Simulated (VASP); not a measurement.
# K5S3 (a cell with a defect) in VASP: electric field gradients with PBEsol

Aim: the electric field gradients of K5S3 (a cell with a defect) with PBEsol.

Program: VASP 6.6.1. These are calculated values, not measurements. Logs are shortened: lines on timing, memory, paths and dates and some standing lists are left out, and cuts for length are marked.

**1. The cell of the first run**

The cell holds a defect, 24 atoms: a = 10.373 Å, b = 10.373 Å, c = 10.373 Å, α = 60.00°, β = 60.00°, γ = 60.00°.

**2. Electric field gradients, PBEsol, collinear spin**

Contents of INCAR:

```
PREC = Accurate ; ENCUT = 520
EDIFF = 1E-8 ; ISMEAR = -1
SIGMA = 0.01 ; LREAL = Auto
LASPH = True ; NELM = 150
ALGO = Normal ; ISIF = 2
LWAVE = False ; LCHARG = False
ISPIN = 2 ; MAGMOM = 0 0 0 0 0 0 0 0.02 0 0 0 0 0 0 0 0 0.02 0.02 0.01 0.45 0 0 0 0.31
LORBIT = 11 ; NUPDOWN = 1.0
GGA = PS ; LEFG = True
NELECT = 191.0 ; NBANDS = 116
```

Contents of KPOINTS:

```
Automatic mesh
0
Gamma
  1 1 1
  0.25 0.25 0.25
```

Contents of POSCAR:

```
K5S3
1.0
    0.0000000000      7.3348350018      7.3348350018
    7.3348350018      0.0000000000      7.3348350018
    7.3348350018      7.3348350018      0.0000000000
K S
15 9
Direct
    0.3826251310      0.3715915096      0.3720188025
    0.0673914190      0.1709467355      0.1714332361
    0.3827020658      0.3717475011      0.8739811076
    0.0671757087      0.1709252046      0.5909614650
    0.3827357361      0.8734147361      0.3722250928
    0.0667935507      0.5905037308      0.1715878174
    0.3686540544      0.8768330071      0.8774627563
    0.1374466576      0.6207368952      0.6211452286
    0.6299612895      0.1231704255      0.1236515426
    0.8859813865      0.3751591187      0.8696478212
    0.6585918500      0.1412339294      0.6002049965
    0.8858708104      0.8691679852      0.3758122121
    0.6586562751      0.5996598224      0.1416772307
    0.8854535765      0.8692109699      0.8696399378
    0.6587285996      0.5998612831      0.6004203785
   -0.0066741178      0.0017938473      0.0024424513
    0.0211588368     -0.0378703999      0.5086138432
    0.0212067716      0.5081240686     -0.0374786934
    0.0213674465      0.5080475402      0.5085902977
    0.8092489630      0.3968450504      0.3973722164
    0.5092647284     -0.0017482250     -0.0012196214
    0.5096291811     -0.0019691987      0.4941529773
    0.5098052819      0.4935824578     -0.0015050131
    0.4790744665      0.5066879782      0.5072562063
```

Potentials or basis: VASP PAW PBE potentials, release 64 (K_sv, S).

Command:

```sh
> cat potpaw_PBE.64/K_sv/POTCAR potpaw_PBE.64/S/POTCAR > POTCAR
> mpirun -np 1 vasp_std > vasp.out
```

OUTCAR:

```text
PREC = Accurate
   ENCUT = 520
   EDIFF = 1E-8
   ISMEAR = -1
   LREAL = Auto
   LASPH = True
   NELM = 150
   ISIF = 2
   ISPIN = 2
   LORBIT = 11
   NUPDOWN = 1.0
   GGA = PS
   NELECT = 191.0

 ion  position               nearest neighbor table
   1  0.383  0.372  0.372-  19 3.07  24 3.12  23 3.16  22 3.16   9 3.64   8 3.65  13 3.71  11 3.71

   2  0.067  0.171  0.171-  17 2.99  18 2.99  10 3.62  12 3.62
   3  0.383  0.372  0.874-  18 3.08  24 3.11  23 3.16  21 3.16   9 3.64   8 3.65  15 3.71  11 3.71

   4  0.067  0.171  0.591-  17 2.99  19 2.99  10 3.62  14 3.62
   5  0.383  0.873  0.372-  17 3.08  24 3.11  22 3.16  21 3.16   9 3.65   8 3.65  15 3.71  13 3.71
[... 5 lines left out ...]
   9  0.630  0.123  0.124-  16 3.08  23 3.14  21 3.14  22 3.14   1 3.64   3 3.64   5 3.65  14 3.73
                            10 3.73  12 3.73
  10  0.886  0.375  0.870-  18 3.07  19 3.07  16 3.17  23 3.19   4 3.62   2 3.62   8 3.65  15 3.66
                            13 3.66   9 3.73
  11  0.659  0.141  0.600-  20 3.03  17 3.12  24 3.14  14 3.66  12 3.66   1 3.71   3 3.71
  12  0.886  0.869  0.376-  17 3.07  19 3.07  16 3.17  22 3.19   6 3.62   2 3.62   8 3.64  15 3.66
                            11 3.66   9 3.73
  13  0.659  0.600  0.142-  20 3.03  18 3.11  24 3.14  14 3.66  10 3.66   1 3.71   5 3.71
  14  0.885  0.869  0.870-  17 3.07  18 3.07  16 3.16  21 3.19   6 3.62   4 3.62   8 3.65  11 3.66
                            13 3.66   9 3.73
  15  0.659  0.600  0.600-  20 3.03  19 3.12  24 3.14  12 3.66  10 3.66   3 3.71   5 3.71
  16  0.993  0.002  0.002-   9 3.08  14 3.16  12 3.17  10 3.17   7 3.18
  17  0.021  0.962  0.509-   8 2.89   4 2.99   2 2.99  14 3.07  12 3.07   5 3.08  11 3.12
  18  0.021  0.508  0.963-   8 2.89   6 2.99   2 2.99  10 3.07  14 3.07   3 3.08  13 3.11
  19  0.021  0.508  0.509-   8 2.89   6 2.99   4 2.99  10 3.07  12 3.07   1 3.07  15 3.12
  20  0.809  0.397  0.397-  15 3.03  11 3.03  13 3.03
  21  0.509  0.998  0.999-   9 3.14   5 3.16   3 3.16  14 3.19   7 3.25
  22  0.510  0.998  0.494-   9 3.14   5 3.16   1 3.16  12 3.19   7 3.25
  23  0.510  0.494  0.998-   9 3.14   3 3.16   1 3.16  10 3.19   7 3.25
  24  0.479  0.507  0.507-   8 2.89   3 3.11   5 3.11   1 3.12  11 3.14  13 3.14  15 3.14

  LATTYP: Found a face centered cubic cell.
 ALAT       =    14.6696700036

  Lattice vectors:

 A1 = (   0.0000000000,   7.3348350018,   7.3348350018)
 A2 = (   7.3348350018,   0.0000000000,   7.3348350018)
 A3 = (   7.3348350018,   7.3348350018,   0.0000000000)

Analysis of symmetry for initial positions (statically):
=====================================================================
 Subroutine PRICEL returns:
 Original cell was already a primitive cell.

 Routine SETGRP: Setting up the symmetry group for a
 face centered cubic supercell.

 Subroutine GETGRP returns: Found  1 space group operations
 (whereof  1 operations were pure point group operations)
 out of a pool of 48 trial point group operations.

The static configuration has the point symmetry C_1 .

Analysis of symmetry for dynamics (positions and initial velocities):
=====================================================================
 Subroutine PRICEL returns:
 Original cell was already a primitive cell.

 Routine SETGRP: Setting up the symmetry group for a
 face centered cubic supercell.

 Subroutine GETGRP returns: Found  1 space group operations
 (whereof  1 operations were pure point group operations)
 out of a pool of 48 trial point group operations.

The dynamic configuration has the point symmetry C_1 .

Analysis of structural, dynamic, and magnetic symmetry:
=====================================================================
 Subroutine PRICEL returns:
 Original cell was already a primitive cell.

 Routine SETGRP: Setting up the symmetry group for a
 face centered cubic supercell.

 Subroutine GETGRP returns: Found  1 space group operations
 (whereof  1 operations were pure point group operations)
 out of a pool of 48 trial point group operations.

The overall configuration has the point symmetry C_1 .

 Subroutine INISYM returns: Found  1 space group operations
 (whereof  1 operations are pure point group operations),
 and found     1 'primitive' translations

----------------------------------------------------------------------------------------

[... 166 lines left out ...]
 cond. band min:       1.6734755942   @ k =   0.2500   0.0000   0.0000
 fundamental gap:      0.6053516742
 Fermi energy:         1.4009485742

 spin component 1

 k-point     1 :       0.2500    0.2500    0.2500
  band No.  band energies     occupation
      1     -29.4397      1.00000
      2     -29.4245      1.00000
      3     -29.3911      1.00000
      4     -29.3876      1.00000
      5     -29.3867      1.00000
      6     -29.3823      1.00000
[... 429 lines left out ...]
    106       4.7258      0.00000
    107       4.8493      0.00000
 Fermi energy:         0.7675900372

 spin component 2

 k-point     1 :       0.2500    0.2500    0.2500
  band No.  band energies     occupation
      1     -29.4397      1.00000
      2     -29.4245      1.00000
      3     -29.3908      1.00000
      4     -29.3874      1.00000
      5     -29.3864      1.00000
      6     -29.3822      1.00000
[... 429 lines left out ...]
    106       4.7373      0.00000
    107       4.8583      0.00000
 [bands above 107 left out]

------------------------ aborting loop because EDIFF is reached ----------------------------------------

  FORCE on cell =-STRESS in cart. coord.  units (eV):
  Direction    XX          YY          ZZ          XY          YZ          ZX
  --------------------------------------------------------------------------------------
  -------------------------------------------------------------------------------------
  Total       11.0396506     11.0354249     11.0302915      0.4925943     -0.4800699      0.4926205
  in kB       22.4111876     22.4026090     22.3921879      0.9999975     -0.9745722      1.0000507
  external PRESSURE =      22.4019948 kB  Pullay stress =       0.0000000 kB

 VOLUME and BASIS-vectors are now :
 -----------------------------------------------------------------------------
  energy-cutoff  :      520.00
  volume of cell :      789.23
      direct lattice vectors                 reciprocal lattice vectors
     0.000000000  7.334835002  7.334835002    -0.068167859  0.068167859  0.068167859
     7.334835002  0.000000000  7.334835002     0.068167859 -0.068167859  0.068167859
     7.334835002  7.334835002  0.000000000     0.068167859  0.068167859 -0.068167859

 POSITION                                       TOTAL-FORCE (eV/Angst)
 -----------------------------------------------------------------------------------
      5.45426      5.53519      5.53205         0.015096      0.001409      0.002807
      2.51130      1.75174      1.74817         0.000009      0.001105      0.000927
      9.13721      9.21756      5.53376        -0.001317     -0.016795      0.000662
      5.58831      4.82733      1.74643        -0.001401      0.002189     -0.000524
      9.13656      5.53751      9.21366        -0.001216     -0.001012     -0.013664
      5.58982      1.74849      4.82117        -0.003107     -0.000810     -0.000441
[... 16 lines left out ...]
     10.94414     11.06313      7.35968         0.007256     -0.005928      0.010690
      7.43711      7.23457      7.23040        -0.014420      0.016500      0.016970
 -----------------------------------------------------------------------------------
    total drift:                               -0.006248      0.001172      0.001870

  FREE ENERGIE OF THE ION-ELECTRON SYSTEM (eV)
  ---------------------------------------------------
  free  energy   TOTEN  =       -77.1846412566 eV

  energy  without entropy=      -77.1846412566  energy(sigma->0) =      -77.18464126

 Electric field gradients (V/A^2)
---------------------------------------------------------------------
 ion       V_xx      V_yy      V_zz      V_xy      V_xz      V_yz
---------------------------------------------------------------------
   1      -6.443     3.222     3.221     2.461     2.490     3.630
   2      -0.568     0.285     0.283    -0.781    -0.775    38.088
   3       3.222    -6.416     3.194     2.348    -3.638    -2.436
   4       0.361    -0.620     0.259    -0.909   -38.039     0.938
   5       3.209     3.184    -6.393    -3.647     2.342    -2.396
   6       0.374     0.279    -0.652   -38.105    -0.981     1.017
[... 16 lines left out ...]
  23      -1.212    -1.181     2.393     0.387    -4.867     4.846
  24      -0.163     0.058     0.104   -40.145   -40.202    40.437
---------------------------------------------------------------------

 Electric field gradients after diagonalization (V/A^2)
 (convention: |V_zz| > |V_xx| > |V_yy|)
----------------------------------------------------------------------
 ion       V_xx      V_yy      V_zz     asymmetry (V_yy - V_xx)/ V_zz
----------------------------------------------------------------------
   1      -7.309    -0.409     7.717       0.894
   2     -37.804    -0.599    38.403       0.969
   3      -7.229    -0.430     7.659       0.888
   4     -37.729    -0.664    38.393       0.965
   5      -7.193    -0.450     7.643       0.882
   6     -37.779    -0.703    38.482       0.963
[... 16 lines left out ...]
  23      -6.745    -0.810     7.555       0.786
  24     -40.357   -40.166    80.523       0.002
----------------------------------------------------------------------

           NMR quadrupolar parameters

 Cq : quadrupolar parameter    Cq=e*Q*V_zz/h
 eta: asymmetry parameters     (V_yy - V_xx)/ V_zz
 Q  : nuclear electric quadrupole moment in mb (millibarn)
----------------------------------------------------------------------
 ion       Cq(MHz)       eta       Q (mb)
----------------------------------------------------------------------
   1       0.019       0.894       1.000
   2       0.093       0.969       1.000
   3       0.019       0.888       1.000
   4       0.093       0.965       1.000
   5       0.018       0.882       1.000
   6       0.093       0.963       1.000
[... 16 lines left out ...]
  23       0.018       0.786       1.000
  24       0.195       0.002       1.000
----------------------------------------------------------------------

 total charge

# of ion       s       p       d       tot
------------------------------------------
    1        1.967   5.571   0.045   7.583
    2        1.965   5.571   0.043   7.578
    3        1.967   5.571   0.044   7.583
    4        1.965   5.571   0.043   7.578
    5        1.967   5.571   0.044   7.583
    6        1.965   5.571   0.043   7.578
[... 16 lines left out ...]
   23        1.310   2.382   0.000   3.693
   24        1.328   2.369   0.000   3.698
--------------------------------------------------
tot         41.349 105.078   0.687 147.115

 magnetization (x)

# of ion       s       p       d       tot
------------------------------------------
    1       -0.000   0.000   0.000   0.000
    2        0.000   0.001   0.002   0.002
    3       -0.000   0.000   0.000   0.000
    4        0.000   0.001   0.002   0.002
    5       -0.000   0.000   0.000   0.000
    6        0.000   0.001   0.002   0.002
[... 16 lines left out ...]
   23        0.000   0.000   0.000   0.000
   24        0.015   0.205   0.000   0.220
--------------------------------------------------
tot          0.031   0.545   0.011   0.587
```

Run time: 40 min. Hardware: 1 thread of Intel Xeon Platinum 8375C at 2.90GHz (Ice Lake), shared host; peak memory 1.6 GiB.

Results:

| Item | Value |
| --- | --- |
| Free energy | -77.1846 eV |
| Largest force | 0.028 eV/Å |
| Net moment | 1.00 μB per cell |
| Site moments | K +0.00, +0.01, -0.00 (each value once); S +0.00, +0.01, +0.31, +0.22 (each value once) μB |
| Largest electric field gradient by atom | K +7.7, +38.4, +7.6, +38.5, -4.7, +13.1, -1.1, -11.2, +24.3, +24.1 (each value once); S -12.7, -28.2, +160.9, +7.5, +7.6, +80.5 (each value once) V/Å² |
| Valence electrons inside the program's atomic spheres | K 7.58, 7.56, 7.63, 7.59 (each value once); S 3.69, 3.74, 3.65, 3.70 (each value once) |

Forces in eV/Å, atoms in the order of the input:
```
K    0.015  0.001  0.003
K    0.000  0.001  0.001
K   -0.001 -0.017  0.001
K   -0.001  0.002 -0.001
K   -0.001 -0.001 -0.014
K   -0.003 -0.001  0.000
K   -0.001  0.004  0.002
K   -0.004  0.010  0.006
K    0.006 -0.007 -0.007
K   -0.003  0.004 -0.003
K   -0.001  0.003 -0.010
K   -0.002 -0.003  0.002
K    0.000 -0.011  0.001
K    0.002  0.003  0.003
K    0.010 -0.003 -0.001
S   -0.007  0.011  0.011
S    0.002 -0.005 -0.006
S    0.004 -0.006 -0.006
S    0.008 -0.007 -0.005
S   -0.009  0.006  0.007
S   -0.012 -0.006 -0.007
S    0.007  0.011 -0.005
S    0.007 -0.006  0.011
S   -0.014  0.017  0.017
```

Electric field gradients, principal values (V/Å²):
| atom | least | middle | greatest (by size) |
| --- | --- | --- | --- |
| 1 K | -0.409 | -7.309 | 7.717 |
| 2 K | -0.599 | -37.804 | 38.403 |
| 3 K | -0.430 | -7.229 | 7.659 |
| 4 K | -0.664 | -37.729 | 38.393 |
| 5 K | -0.450 | -7.193 | 7.643 |
| 6 K | -0.703 | -37.779 | 38.482 |
| 7 K | 2.324 | 2.353 | -4.677 |
| 8 K | -6.519 | -6.610 | 13.130 |
| 9 K | 0.519 | 0.628 | -1.147 |
| 10 K | 4.775 | 6.466 | -11.241 |
| 11 K | -4.718 | -19.572 | 24.290 |
| 12 K | 4.764 | 6.443 | -11.207 |
| 13 K | -4.697 | -19.562 | 24.259 |
| 14 K | 4.735 | 6.453 | -11.188 |
| 15 K | -4.420 | -19.707 | 24.127 |
| 16 S | 6.338 | 6.368 | -12.706 |
| 17 S | 8.927 | 19.299 | -28.225 |
| 18 S | 8.956 | 19.282 | -28.239 |
| 19 S | 8.991 | 19.225 | -28.215 |
| 20 S | -80.316 | -80.539 | 160.855 |
| 21 S | -0.771 | -6.753 | 7.524 |
| 22 S | -0.827 | -6.724 | 7.551 |
| 23 S | -0.810 | -6.745 | 7.555 |
| 24 S | -40.166 | -40.357 | 80.523 |

Caveat: the k points lie up to 0.37 Å⁻¹ apart; the cell carries a net charge on a neutralising background, which shifts energy and pressure; the cell is charged against a uniform background, so pressure and absolute levels hang on convention; without QUAD_EFG the Cq values of the log hold for a quadrupole moment of 1 mb, not for the nuclei; the PAW data sets were made with another functional, which shifts forces and pressure a little; the total moment is fixed, so each spin has its own Fermi level and the state may be an excited one.
